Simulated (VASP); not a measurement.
# Cu3Pd (P4/mmm) in VASP: a series of runs

Cu3Pd is run at these levels: PBEsol; tasks: single point.

Everything below comes from runs of VASP 6.6.1. Logs are shortened: lines on timing, memory, paths and dates and some standing lists are left out, and cuts for length are marked.

### Step 1. The cell of the first run

Symmetry: P4/mmm, No. 123, tetragonal system. The conventional cell has a = 3.622 Å, b = 3.622 Å, c = 3.584 Å, α = 90.00°, β = 90.00°, γ = 90.00°. Within 3.4 Å of Cu (site symmetry mmm) lie 8 Cu at 2.55 to 2.56 Å and 4 Pd at 2.55 Å. Cu (site symmetry 4/mmm) has 8 Cu at 2.55 Å and 4 Pd at 2.56 Å within 3.4 Å. Within 3.4 Å of Pd (site symmetry 4/mmm) lie 12 Cu at 2.55 to 2.56 Å.

### Step 2. Single point, PBEsol (11.75 Å³/atom)

INCAR

```
SYSTEM = Cu3Pd
PREC = Accurate
ENCUT = 600
EDIFF = 1E-6
ISMEAR = -1
SIGMA = 0.05
LREAL = .FALSE.
LASPH = .TRUE.
NELM = 120
ALGO = Normal
ISIF = 2
LWAVE = .FALSE.
LCHARG = .FALSE.
GGA = PS
NBANDS = 30
GGA_COMPAT = .FALSE.
```

KPOINTS

```
Automatic mesh
0
G
  11 11 11
  0 0 0
```

POSCAR

```
Cu3Pd
1.0
    3.6215298439      0.0000000000      0.0000000000
    0.0000000000      3.6215298439      0.0000000000
    0.0000000000      0.0000000000      3.5843055718
Cu Pd
3 1
Direct
    0.0000000000      0.5000000000      0.5000000000
    0.5000000000      0.0000000000      0.5000000000
    0.5000000000      0.5000000000      0.0000000000
    0.0000000000      0.0000000000      0.0000000000
```

Potentials or basis: VASP PAW PBE potentials, release 64 (Cu, Pd).

Command:

```
> cat potpaw_PBE.64/Cu/POTCAR potpaw_PBE.64/Pd/POTCAR > POTCAR
> mpirun -np 1 vasp_std > vasp.out
```

OUTCAR:

```text
SYSTEM = Cu3Pd
   PREC = Accurate
   ENCUT = 600
   EDIFF = 1E-6
   ISMEAR = -1
   LREAL = .FALSE.
   LASPH = .TRUE.
   NELM = 120
   ISIF = 2
   GGA = PS

 ion  position               nearest neighbor table
   1  0.000  0.500  0.500-   3 2.55   4 2.55   3 2.55   4 2.55   4 2.55   4 2.55   3 2.55   3 2.55
                             2 2.56   2 2.56   2 2.56   2 2.56
   2  0.500  0.000  0.500-   3 2.55   4 2.55   3 2.55   4 2.55   3 2.55   3 2.55   4 2.55   4 2.55
                             1 2.56   1 2.56   1 2.56   1 2.56
   3  0.500  0.500  0.000-   1 2.55   2 2.55   1 2.55   2 2.55   2 2.55   2 2.55   1 2.55   1 2.55
                             4 2.56   4 2.56   4 2.56   4 2.56
   4  0.000  0.000  0.000-   1 2.55   2 2.55   1 2.55   2 2.55   1 2.55   1 2.55   2 2.55   2 2.55
                             3 2.56   3 2.56   3 2.56   3 2.56

  LATTYP: Found a simple tetragonal cell.
 ALAT       =     3.6215298439
 C/A-ratio  =     0.9897213957

  Lattice vectors:

 A1 = (   3.6215298439,   0.0000000000,   0.0000000000)
 A2 = (   0.0000000000,   3.6215298439,   0.0000000000)
 A3 = (   0.0000000000,   0.0000000000,   3.5843055718)

Analysis of symmetry for initial positions (statically):
=====================================================================
 Subroutine PRICEL returns:
 Original cell was already a primitive cell.

 Routine SETGRP: Setting up the symmetry group for a
 simple tetragonal supercell.

 Subroutine GETGRP returns: Found 16 space group operations
 (whereof 16 operations were pure point group operations)
 out of a pool of 16 trial point group operations.

The static configuration has the point symmetry D_4h.

Analysis of symmetry for dynamics (positions and initial velocities):
=====================================================================
 Subroutine PRICEL returns:
 Original cell was already a primitive cell.

 Routine SETGRP: Setting up the symmetry group for a
 simple tetragonal supercell.

 Subroutine GETGRP returns: Found 16 space group operations
 (whereof 16 operations were pure point group operations)
 out of a pool of 16 trial point group operations.

The dynamic configuration has the point symmetry D_4h.

 Subroutine INISYM returns: Found 16 space group operations
 (whereof 16 operations are pure point group operations),
 and found     1 'primitive' translations

----------------------------------------------------------------------------------------

                                     Primitive cell

  volume of cell :      47.0099

  direct lattice vectors                    reciprocal lattice vectors
     3.621529844  0.000000000  0.000000000     0.276126400  0.000000000  0.000000000
     0.000000000  3.621529844  0.000000000     0.000000000  0.276126400  0.000000000
     0.000000000  0.000000000  3.584305572     0.000000000  0.000000000  0.278994070

  length of vectors
     3.621529844  3.621529844  3.584305572     0.276126400  0.276126400  0.278994070

  position of ions in fractional coordinates (direct lattice)
     0.000000000  0.500000000  0.500000000
     0.500000000  0.000000000  0.500000000
     0.500000000  0.500000000  0.000000000
     0.000000000  0.000000000  0.000000000

  ion indices of the primitive-cell ions
   primitive index   ion index
                 1           1
                 2           2
                 3           3
                 4           4

----------------------------------------------------------------------------------------

 KPOINTS: Automatic mesh

Automatic generation of k-mesh.
 Grid dimensions read from file:
 generate k-points for:   11   11   11

 Generating k-lattice:

  Cartesian coordinates                     Fractional coordinates (reciprocal lattice)
     0.025102400  0.000000000  0.000000000     0.090909091  0.000000000  0.000000000
     0.000000000  0.025102400  0.000000000     0.000000000  0.090909091  0.000000000
     0.000000000  0.000000000  0.025363097     0.000000000  0.000000000  0.090909091

  Length of vectors
     0.025102400  0.025102400  0.025363097

  Shift w.r.t. Gamma in fractional coordinates (k-lattice)
     0.000000000  0.000000000  0.000000000

 Subroutine IBZKPT returns following result:
 ===========================================

 Found    126 irreducible k-points:

 Following reciprocal coordinates:
            Coordinates               Weight
  0.000000  0.000000  0.000000      1.000000
  0.090909  0.000000  0.000000      4.000000
  0.181818  0.000000  0.000000      4.000000
  0.272727  0.000000  0.000000      4.000000
  0.363636  0.000000  0.000000      4.000000
  0.454545  0.000000  0.000000      4.000000
[... 16 lines left out ...]
  0.090909  0.000000  0.090909      8.000000
  0.181818  0.000000  0.090909      8.000000
 [... further k-points ...]
   k-points           NKPTS =    126   k-points in BZ     NKDIM =    126   number of bands    NBANDS=     30
   number of dos      NEDOS =    301   number of ions     NIONS =      4
   total plane-waves  NPLWV =  27000
   dimension x,y,z NGX =    30 NGY =   30 NGZ =   30
   dimension x,y,z NGXF=    60 NGYF=   60 NGZF=   60
   ions per type =               3   1
   NGX,Y,Z   is equivalent  to a cutoff of  13.77, 13.77, 13.91 a.u.
   NGXF,Y,Z  is equivalent  to a cutoff of  27.54, 27.54, 27.83 a.u.
 SYSTEM =  Cu3Pd
   PREC   = accura    normal or accurate (medium, high low for compatibility)
   ISTART =      0    job   : 0-new  1-cont  2-samecut
   ICHARG =      2    charge: 1-file 2-atom 10-const
   ISPIN  =      1    spin polarized calculation?
   LNONCOLLINEAR =      F non collinear calculations
   LSORBIT =      F    spin-orbit coupling
   LASPH  =      T    aspherical Exc in radial PAW
   ENCUT  =  600.0 eV  44.10 Ry    6.64 a.u.   7.23  7.23  7.16*2*pi/ulx,y,z
   NELM   =    120;   NELMIN=  2; NELMDL= -5     # of ELM steps
   EDIFF  = 0.1E-05   stopping-criterion for ELM
   LREAL  =      F    real-space projection
[... 7 lines left out ...]
   TEBEG  =    0.0;   TEEND  =   0.0 temperature during run
   PSTRESS=    0.0 pullay stress
   NELECT =      43.0000    total number of electrons
   NUPDOWN=      -1.0000    fix difference up-down
   EMIN   =  10.00;   EMAX   =-10.00  energy-range for DOS
   EFERMI =   0.00;   METHOD = LEGACY
   ISMEAR =    -1;   SIGMA  =   0.05  broadening in eV -4-tet -1-fermi 0-gaus
   EFERMI_NEDOS =   21; number of points for ismear=-14 and -15
   IALGO  =     38    algorithm
   IMIX   =      4    mixing-type and parameters
     AMIX     =   0.40;   BMIX     =  1.00
     AMIX_MAG =   1.60;   BMIX_MAG =  1.00
  volume/ion in A,a.u.               =      11.75        79.31
  Fermi-wavevector in a.u.,A,eV,Ry     =   1.589161  3.003079 34.360602  2.525433
  Thomas-Fermi vector in A             =   2.688053
   LORBIT       =      0    0 simple, 1 ext, 2 COOP (PROOUT), +10 PAW based schemes
   GGA     = PS    functional components
   LHFCALC =     F    Hartree Fock is set to
   AEXX    =    0.0000 exact exchange contribution
   IVDW    =     0    specifies the selected vdW correction
   LEPSILON=     F    determine dielectric tensor
   LRPA    =     F    only Hartree local field effects (RPA)
 non-spin polarized calculation
  energy-cutoff  :      600.00
  volume of cell :       47.01
 maximum number of plane-waves:      1586
 NGX is ok and might be reduce to    30
   NGX = 15   NGY = 15   NGZ = 15

 number of electron      42.9999980 magnetization

 Free energy of the ion-electron system (eV)
  ---------------------------------------------------
  ext. energy  EPLUGINS =         0.00000000
  ---------------------------------------------------
  free energy    TOTEN  =       -19.23622017 eV

  energy without entropy =      -19.22333316  energy(sigma->0) =      -19.22977667

 E-fermi :   8.8118     XC(G=0): -13.4246

 val. band max:        8.7928748556   @ k =   0.2727   0.0909   0.0909
 cond. band min:       8.8268853987   @ k =   0.4545   0.3636   0.3636
 fundamental gap:      0.0340105431
 Fermi energy:         8.8117896953

 k-point     1 :       0.0000    0.0000    0.0000
  band No.  band energies     occupation
      1      -0.3211      2.00000
      2       3.2177      2.00000
      3       3.2215      2.00000
      4       4.0269      2.00000
      5       4.0332      2.00000
      6       4.0332      2.00000
[... 22 lines left out ...]
     29      21.2599      0.00000
     30      21.3781      0.00000

 k-point     2 :       0.0909    0.0000    0.0000
  band No.  band energies     occupation
      1      -0.2160      2.00000
      2       3.2643      2.00000
      3       3.2719      2.00000
      4       4.0643      2.00000
      5       4.0646      2.00000
      6       4.0720      2.00000
[... 22 lines left out ...]
     29      21.1465      0.00000
     30      21.2950      0.00000

 k-point     3 :       0.1818    0.0000    0.0000
  band No.  band energies     occupation
      1       0.0948      2.00000
      2       3.3739      2.00000
      3       3.4166      2.00000
      4       4.1559      2.00000
      5       4.1761      2.00000
      6       4.1882      2.00000
[... 22 lines left out ...]
     29      20.5949      0.00000
     30      20.7369      0.00000

 k-point     4 :       0.2727    0.0000    0.0000
  band No.  band energies     occupation
      1       0.5969      2.00000
      2       3.4426      2.00000
      3       3.6270      2.00000
      4       4.2975      2.00000
      5       4.3609      2.00000
      6       4.3800      2.00000
[... 616 lines left out ...]
     29      21.2053      0.00000
     30      21.2053      0.00000

 k-point    23 :       0.0909    0.0000    0.0909
  band No.  band energies     occupation
      1      -0.1097      2.00000
      2       3.3171      2.00000
      3       3.3214      2.00000
      4       4.0854      2.00000
      5       4.1075      2.00000
      6       4.1119      2.00000
[... 22 lines left out ...]
     29      21.1693      0.00000
     30      21.3605      0.00000

 k-point    24 :       0.1818    0.0000    0.0909
  band No.  band energies     occupation
      1       0.1984      2.00000
      2       3.4301      2.00000
      3       3.4651      2.00000
      4       4.1717      2.00000
      5       4.2180      2.00000
      6       4.2245      2.00000
[... 22 lines left out ...]
     29      20.6779      0.00000
     30      21.0581      0.00000

 [... further k-points ...]

------------------------ aborting loop because EDIFF is reached ----------------------------------------

  FORCE on cell =-STRESS in cart. coord.  units (eV):
  Direction    XX          YY          ZZ          XY          YZ          ZX
  --------------------------------------------------------------------------------------
  -------------------------------------------------------------------------------------
  Total        2.2722407      2.2722407      2.4826573      0.0000000      0.0000000     -0.0000000
  in kB       77.4418551     77.4418551     84.6132137      0.0000000      0.0000000     -0.0000000
  external PRESSURE =      79.8323080 kB  Pullay stress =       0.0000000 kB

 VOLUME and BASIS-vectors are now :
 -----------------------------------------------------------------------------
  energy-cutoff  :      600.00
  volume of cell :       47.01
      direct lattice vectors                 reciprocal lattice vectors
     3.621529844  0.000000000  0.000000000     0.276126400  0.000000000  0.000000000
     0.000000000  3.621529844  0.000000000     0.000000000  0.276126400  0.000000000
     0.000000000  0.000000000  3.584305572     0.000000000  0.000000000  0.278994070

 POSITION                                       TOTAL-FORCE (eV/Angst)
 -----------------------------------------------------------------------------------
      0.00000      1.81076      1.79215         0.000000      0.000000      0.000000
      1.81076      0.00000      1.79215         0.000000      0.000000      0.000000
      1.81076      1.81076      0.00000         0.000000      0.000000      0.000000
      0.00000      0.00000      0.00000         0.000000      0.000000      0.000000
 -----------------------------------------------------------------------------------
    total drift:                                0.000000      0.000000     -0.000000

  FREE ENERGIE OF THE ION-ELECTRON SYSTEM (eV)
  ---------------------------------------------------
  free  energy   TOTEN  =       -19.2362201708 eV

  energy  without entropy=      -19.2233331596  energy(sigma->0) =      -19.22977667
```

It took 91 s on 1 thread of Intel Xeon 6975P-C (Granite Rapids), shared host; peak memory 0.31 GiB.

Results:

```
Free energy            : -19.2362 eV
Pressure               : 8.0 GPa
Band gap on the k mesh : zero (an odd number of electrons rules out a gap without spin polarisation)
```

Caveat: the cell stands under pressure; the PAW data sets were made with another functional, which shifts forces and pressure a little.

[end of part 1 of 2]
